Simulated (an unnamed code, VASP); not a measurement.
# Ca7F16 (V_Ca): VASP beside the unnamed code

Aim: how closely do two programs agree when they are given the same cell, functional and k mesh? The cell is taken from a series of runs on this material, whose earlier steps may have relaxed, scaled, displaced or heated it; both programs get it as it stands.

Program: the unnamed code. Level of theory: plane waves, with VASP 6.6.1 beside it; PBE0. Results are calculated unless marked as measured.

### Step 1. The structure

The cell holds 23 atoms: 7 Ca and 16 F. Cell: a = 7.666 Å, b = 7.666 Å, c = 7.666 Å, α = 60.0°, β = 60.0°, γ = 60.0°. It derives from CaF2 (CaF2 (Fm-3m)). Nearest the centre at fractional (0.500, 0.500, 0.500): F10 at 2.56 Å, F15 at 2.57 Å, F23 at 2.57 Å, F12 at 2.57 Å, F19 at 2.57 Å, F8 at 2.57 Å, F16 at 2.57 Å, F21 at 2.58 Å. The cell carries charge −2.

As a file:

```cif
data_structure
_symmetry_space_group_name_H-M 'P 1'
_symmetry_Int_Tables_number 1
_cell_length_a 7.6662
_cell_length_b 7.6662
_cell_length_c 7.6662
_cell_angle_alpha 60.000
_cell_angle_beta 60.000
_cell_angle_gamma 60.000
_cell_volume 318.58
loop_
_atom_site_label
_atom_site_type_symbol
_atom_site_fract_x
_atom_site_fract_y
_atom_site_fract_z
_atom_site_occupancy
Ca1 Ca 0.00075 0.99996 0.99872 1
Ca2 Ca 0.00077 0.99988 0.49883 1
Ca3 Ca 0.00084 0.49977 0.99879 1
Ca4 Ca 0.00071 0.50003 0.49867 1
Ca5 Ca 0.50082 0.99979 0.99876 1
Ca6 Ca 0.50076 0.00008 0.49859 1
Ca7 Ca 0.50072 0.50000 0.99849 1
F8 F 0.36369 0.36335 0.36166 1
F9 F 0.12171 0.12161 0.11995 1
F10 F 0.36420 0.36280 0.90917 1
F11 F 0.12236 0.12088 0.63490 1
F12 F 0.36394 0.91040 0.36165 1
F13 F 0.12196 0.63613 0.11956 1
F14 F 0.36442 0.87864 0.87780 1
F15 F 0.09021 0.63677 0.63579 1
F16 F 0.91134 0.36304 0.36208 1
F17 F 0.63690 0.12115 0.12035 1
F18 F 0.87948 0.36363 0.87705 1
F19 F 0.63760 0.08921 0.63542 1
F20 F 0.87994 0.87839 0.36237 1
F21 F 0.63791 0.63650 0.08794 1
F22 F 0.87911 0.87905 0.87749 1
F23 F 0.63749 0.63714 0.63540 1
```

### Step 2. The unnamed code: single point, PBE0

The unnamed code runs on its default PAW (the set named soft_2) files.

A single point takes one fixed geometry, so differences don't come from the geometry; what else differs is listed under the comparison.

input.yaml

```yaml
crystal:
  checkpoint: "../qm2.relax.run"
  host: checkpoint
total_charge: -2
basis:
  ecutwfc: 420
  xc_grid: 2
hamiltonian:
  xc: pbe0
kpoints:
  mp_grid: { grid: [1, 1, 1] }
scf:
  occupations: { method: fixed }
  max_iter: 100
output:
  forces: true
  charged_corrections:
    epsilon: 2.29
    static_epsilon: 9.61
    defect_position: [0.5, 0.5, 0.5]
  eigenvalues: true
  eigenstates: { localisation: true }
  populations: true
checkpoint:
  read: "../qm2.relax.run"
  write: "../qm2.hyb.run"
  compress: false
  write_wavefunctions: false
  write_every: 100000
```

The run is started by

```console
$ dft run input.yaml --threads 4 --pin off --max-ram 9420MiB --backend cpu --events-out ev --progress --plain --runs-dir out
```

Numbers of over 12 decimals in the logs are rounded to 6 here.

Log:

```text
Warning: checkpoint.read: hamiltonian.xc differs: saved pbesol, current pbe0; the SCF iterates under this deck's functional from the saved state
crystal.checkpoint: the structure is that of <dir>, a `relax` run, at its step 4: its result, under pbesol at a charge of -2 e; 23 atoms read, 0 with a starting moment; this deck's functional is pbe0; crystal.structure_sha256 for this input is
Engine: dft, aarch64-unknown-linux-gnu
Pseudopotentials: kind: paw
Pseudopotential: Ca, paw, valence charge 10, recommended cutoff 420 eV (normal), Ca.paw
Pseudopotential: F, paw, valence charge 7, recommended cutoff 420 eV (normal), F.paw
Functional definition: PBE0
  parameter a = 0.25
  parameter kappa = 0.804
  parameter beta = 0.066725
  exchange = (1 - a)*pbe_x(kappa = kappa, mu = beta*pi^2/3) + a*exact_x
  correlation = pbe_c(beta = beta)
davidson cushion auto → on  (no smearing: the cushion is to keep the highest requested band from converging to the state above it; pin scf.eigensolver.cushion to override)
Crystal: 23 atoms, lattice volume = 318.584 Å³
Basis set: ecut = 420 eV, 6231 PW (Γ), exchange–correlation on 108×108×108 points (8 copies of the dense FFT grid, shifted against one another)
Bands: 115, of which v1, the nominal top of the filled ones, is band 92 counted from 1 (91 counted from 0)
Symmetry: 1 space group operations
Space group: P1 (ITA 1), of the structure as read, at distance tolerance 6.8e-5 Å
k-points: 1
Non-local potential: Ca, projectors of the file, l = 0: 3, l = 1: 2, l = 2: 2
Non-local potential: F, projectors of the file, l = 0: 2, l = 1: 2, l = 2: 1
PAW form: soft (Blöchl's): semilocal exchange-correlation on the pseudo side does not see the compensation charge
PAW frozen core: Ca, regenerated for the run's functional, and the local potential with it (the file was generated under x = pbe(κ = 0.804, μ = 0.219515), c = pbe(β = 0.066725))
PAW frozen core: F, regenerated for the run's functional, and the local potential with it (the file was generated under x = pbe(κ = 0.804, μ = 0.219515), c = pbe(β = 0.066725))
PAW one-centre angular grid: Ca, 110 points (default); XC on 64 Gauss nodes
PAW one-centre angular grid: F, 110 points (default); XC on 64 Gauss nodes
Initial density: read from a saved state, or passed on in memory by an earlier SCF of this step, an earlier step, the calling program or the single point that the run made first
Initial wavefunctions: pseudopotential atomic-orbital guess
Functional: x = pbe(κ = 0.804, μ = 0.219515), c = pbe(β = 0.066725), warm-up for x = 0.75 pbe(κ = 0.804, μ = 0.219515) + 0.25 exact, c = pbe(β = 0.066725)
iter 1 solved again at ethr=2.21e-4 eV; its pass at ethr=1.00e-1 eV (dr2=4.07e-1 eV) is discarded
SCF iter   1: F=—  HF=-25682.453786 eV  |F-HF|=—  |Δ(HF+E_count)|=         —  Δρ=1.40e-2  dr2=3.83e-1  ethr=2.21e-4  ⟨swp⟩=8.0  Hψ=830  notcnv=0
preconditioner: auto → none  [insulator: Δε(μ)=7.387 eV  Ē_g=18.057 eV  n_scr=64 (ndim 8)  ℏωp=27.1 eV  f_vac=0.145]
SCF iter   2: F=—  HF=-25682.366311 eV  |F-HF|=—  |Δ(HF+E_count)|=   8.75e-2  Δρ=6.59e-3  dr2=7.93e-2  ethr=2.08e-4  ⟨swp⟩=4.0  Hψ=339  notcnv=0
iter 3 solved again at ethr=5.01e-7 eV; its pass at ethr=4.31e-5 eV (dr2=9.22e-4 eV) is discarded
SCF iter   3: F=-25682.341175 eV  HF=-25682.341397 eV  |F-HF|=2.22e-4  |Δ(HF+E_count)|=   2.49e-2  Δρ=6.97e-4  dr2=9.32e-4  ethr=5.01e-7  ⟨swp⟩=5.0  Hψ=609  notcnv=0
SCF 1 stopped early in 3 iterations: F = -25682.341175 eV  dr2 = 9.32e-4
  greatest PAW one-centre occupation: 0.996 electrons in one spin orbital (limit 2), on the Ca atom at site 0 (counted from 0), in its partial waves of l = 0
Initial density: handed on by an earlier stage of this run
Initial wavefunctions: those handed on with the density
Functional: x = 0.75 pbe(κ = 0.804, μ = 0.219515) + 0.25 exact, c = pbe(β = 0.066725)
Exchange kernel: α = 0.2500, full range, Wigner–Seitz truncation, v(0) = 1617.0672 eV·Å³, q-mesh 1×1×1, nearest image of the exchange supercell L = 7.67 Å, pair-density grid 32×32×32, without the augmentation charges, whose exchange is taken in its separable form (sized by the pseudopotential files, 45×45×45 at the most)
Frozen-core exchange: fock
SCF iter   1: F=—  HF=-25689.673883 eV  |F-HF|=—  |Δ(HF+E_count)|=         —  Δρ=8.94e-3  dr2=3.09e-1  ethr=5.07e-6  ⟨swp⟩=12.0  Hψ=580  notcnv=0
preconditioner: auto → none  [insulator: Δε(μ)=10.253 eV  Ē_g=22.027 eV  n_scr=64 (ndim 8)  ℏωp=27.1 eV  f_vac=0.149]
SCF iter   2: F=—  HF=-25689.569387 eV  |F-HF|=—  |Δ(HF+E_count)|=   1.04e-1  Δρ=3.31e-3  dr2=2.79e-2  ethr=5.07e-6  ⟨swp⟩=5.0  Hψ=444  notcnv=0
SCF iter   3: F=—  HF=-25689.652948 eV  |F-HF|=—  |Δ(HF+E_count)|=   8.36e-2  Δρ=1.31e-3  dr2=6.27e-3  ethr=5.07e-6  ⟨swp⟩=5.0  Hψ=357  notcnv=0
SCF iter   4: F=—  HF=-25689.650738 eV  |F-HF|=—  |Δ(HF+E_count)|=   2.21e-3  Δρ=3.39e-4  dr2=3.03e-4  ethr=3.26e-6  ⟨swp⟩=4.0  Hψ=325  notcnv=0
SCF iter   5: F=-25689.652075 eV  HF=-25689.652118 eV  |F-HF|=4.28e-5  |Δ(HF+E_count)|=   1.38e-3  Δρ=1.35e-4  dr2=3.94e-5  ethr=1.16e-7  ⟨swp⟩=5.0  Hψ=376  notcnv=0
SCF 2 stopped early in 5 iterations: F = -25689.652075 eV  dr2 = 3.94e-5
  Residual-converged pass: ⟨swp⟩=4.0  Hψ=331  notcnv=0  max |occ|·‖R‖ = 6.3e-6 eV (tolerance 6.7e-6 eV)  dr2=3.94e-5  dr2_onsite=3.45e-6  max |Δocc| = 0.0e0
hybrid outer 1: dexx = +1.067e-1 eV, tail = 1.84e-4 eV
Exchange kernel: α = 0.2500, full range, Wigner–Seitz truncation, v(0) = 1617.0672 eV·Å³, q-mesh 1×1×1, nearest image of the exchange supercell L = 7.67 Å, pair-density grid 32×32×32, without the augmentation charges, whose exchange is taken in its separable form (sized by the pseudopotential files, 45×45×45 at the most)
Frozen-core exchange: fock
SCF iter   1: F=—  HF=-25689.652188 eV  |F-HF|=—  |Δ(HF+E_count)|=         —  Δρ=1.08e-4  dr2=2.43e-5  ethr=5.01e-7  ⟨swp⟩=5.0  Hψ=263  notcnv=0
preconditioner: auto → none  [insulator: Δε(μ)=10.097 eV  Ē_g=21.806 eV  n_scr=64 (ndim 8)  ℏωp=27.1 eV  f_vac=0.161]
SCF iter   2: F=—  HF=-25689.652183 eV  |F-HF|=—  |Δ(HF+E_count)|=   5.58e-6  Δρ=1.94e-5  dr2=4.65e-7  ethr=1.25e-8  ⟨swp⟩=4.0  Hψ=339  notcnv=0
SCF iter   3: F=—  HF=-25689.652184 eV  |F-HF|=—  |Δ(HF+E_count)|=   9.75e-7  Δρ=9.48e-6  dr2=1.30e-7  ethr=1.99e-10  ⟨swp⟩=6.0  Hψ=417  notcnv=0
SCF iter   4: F=—  HF=-25689.652183 eV  |F-HF|=—  |Δ(HF+E_count)|=   3.46e-8  Δρ=3.23e-6  dr2=2.06e-8  ethr=6.52e-11  ⟨swp⟩=4.0  Hψ=316  notcnv=0
SCF iter   5: F=-25689.652184 eV  HF=-25689.652184 eV  |F-HF|=1.79e-8  |Δ(HF+E_count)|=   3.54e-8  Δρ=3.32e-6  dr2=1.90e-8  ethr=8.95e-12  ⟨swp⟩=8.0  Hψ=371  notcnv=0
SCF 3 converged in 5 iterations: F = -25689.652184 eV  dr2 = 1.90e-8
  Residual-converged pass: ⟨swp⟩=3.0  Hψ=228  notcnv=0  max |occ|·‖R‖ = 1.3e-6 eV (tolerance 1.5e-6 eV)  dr2=1.91e-8  dr2_onsite=1.77e-9  max |Δocc| = 0.0e0
hybrid outer 2: dexx = +1.406e-6 eV, tail = 6.35e-8 eV, Δε = 2.98e-3 eV (about 8.16e-5 eV left of the loop's levels), ΔF = 2.37e-3 eV/Å (tail 2.54e-4)
the search or the solves at the SCF's close seem to have found levels that the self-consistency loop had missed (the run counts 2). By its estimate they hold under 1e-12 electrons; where the run keeps them, the occupations were computed again with them
hybrid SCF converged: 2 outer / 10 inner (+3 warm-up), last move |dexx| = 1.41e-6 eV, tail = 6.35e-8 eV
Stability not checked: this state was not tested for a lower state beside it, because the functional holds exact exchange (a hybrid, or Hartree-Fock), whose exchange loop this test does not read (fock_operator; see scf.lower_state_search)
Free energy (F): -25689.652184 eV
Frozen-core exchange: fock
Harris-Foulkes:  -25689.652184 eV  (|F-HF|=1.79e-8)
Internal energy: -25689.652184 eV  (E = F + TS)
E sigma→0 (E₀):  -25689.652184 eV
Fermi energy:    0.738579 eV
--- Per-component energies (eV) ---
  E_band       = -1968.961371
  E_kinetic    = 5335.480671
  E_local      = -14981.952350  (includes V_loc(G=0)·N_el)
  E_nonlocal   = 1601.254489
  E_hartree    = 5492.302910
  E_xc         = -1751.473178
  E_vxc        = -2219.596425  (∫ρ·V_xc dr)
  E_exx        = -712.015871  (= α·E_x^exact, valence–valence)
  E_paw        = -9044.942592  (= ΣΔE_a)
  E_vpaw       = -1264.769320  (= ΣTr[D̂ρ^β])
  E_aug_tail   = 0.033182  (compensation charges beyond the density's cutoff)
  E_ewald      = -11626.864387
  E_core_change = -1.475057  (= ΣΔE_core)
  E_smearing   = -0.000000  (= −TS)
  E_closure    = -0.000000  (closes the sum)
  E_deformation_potential = -28.115476  (in the stress; not in F)
  Σ components = -25689.652184   (vs F -25689.652184, Δ=0.00e0)
--- Forces (eV/Å), atoms counted from 1 ---
  atom   1  Ca    -0.00185863    -0.00142022    -0.00085728
  atom   2  F      0.02821823     0.02863666     0.02688052
  atom   3  F     -0.00951465    -0.00367325    -0.00796566
  atom   4  Ca    -0.00195154    -0.00207016     0.00110988
  atom   5  F     -0.02612611    -0.02892782     0.02756604
  atom   6  F      0.00641738     0.00398614    -0.00453193
  atom   7  Ca     0.00051929    -0.00320428     0.00179124
  atom   8  F     -0.02438235     0.02853296    -0.02796640
  atom   9  F      0.00776287    -0.00313111     0.00598417
  atom  10  Ca    -0.00120527     0.00245505     0.00088856
  atom  11  F      0.00406364    -0.00525177    -0.00276994
  atom  12  F     -0.02787236     0.02587554     0.02516232
  atom  13  Ca    -0.00195914    -0.00248713    -0.00075091
  atom  14  F      0.02698563    -0.02852898    -0.02876792
  atom  15  F     -0.00834155     0.00427903     0.00803819
  atom  16  Ca    -0.00042702    -0.00242349    -0.00362791
  atom  17  F     -0.00259624     0.00677678    -0.00376766
  atom  18  F      0.02862242    -0.02551031     0.02928578
  atom  19  Ca     0.00095876     0.00357783    -0.00103361
  atom  20  F     -0.00205922    -0.00571245     0.00497038
  atom  21  F      0.03044925     0.02669878    -0.02624288
  atom  22  F      0.00201435     0.00767560     0.00551905
  atom  23  F     -0.02772150    -0.02618440    -0.02890895
  max |Σ_I F_I| component: 3.10e-5 eV/Å
--- Charged-cell corrections in eV (Makov–Payne, q = -2.000 e, ε = 2.290 of the electrons, 9.610 with the ions) ---
  F (periodic)     = -25689.652184  (uncorrected; the corrections below are reported, never added to it)
  E_corr1          = +5.318363  (monopole, q²α_M/2εL)
  F Makov-Payne    = n/a  (the rows are of the electrons' constant alone; dft place-levels tells what screens the charge)
  no potential alignment in this run, which stands beside a crystal: run the host's input off dft write-host-input, and read the two finished runs by dft place-levels (neither reads a slab, a wire or a sheet, whose cell leaves a vacuum)
--- Band table (eV) ---
  k-point 0: bands = [... 88 lower, 0.4616, 0.5627, 0.5627, 0.7386, 10.8342, 11.8463, 11.8465, 12.3773, ... 19 higher]
--- Löwdin populations: 23 sites ---
  site symbol       q [e]
     0     Ca      8.2276
     1      F      7.8211
     2      F      7.8130
     3     Ca      8.2241
     4      F      7.8211
     5      F      7.8131
     6     Ca      8.2241
     7      F      7.8211
     8      F      7.8130
     9     Ca      8.2241
    10      F      7.8130
    11      F      7.8211
    12     Ca      8.2241
    13      F      7.8211
    14      F      7.8130
    15     Ca      8.2241
    16      F      7.8130
    17      F      7.8211
    18     Ca      8.2241
    19      F      7.8130
    20      F      7.8211
    21      F      7.8130
    22      F      7.8211
  spilling = 0.007364 (of n_electrons = 184.000000)
```

Run time: 9.8 s. Hardware: 4 threads of Arm Neoverse V1, shared host; peak memory 0.59 GiB.

The column dr2 measures how far the density is from self-consistency, as an energy; F and HF (Harris–Foulkes) agree once it is small.

(Part 1 of 2 ends here.)

[Lines on the potential files, build, host, timing and source positions are cut from VASP's logs without a mark.]

[Logs are printed without paths, hosts, clocks, repeated set-up lines and the standing remarks that a program may print on its own settings, such as how far it seeks lower states.]

[Hosts, paths, dates, database ids (printed as entryN), source tags and the programs' standing remarks are cut or masked in the printed files.]

[VASP runs that did not converge can be left out without a line of their own.]
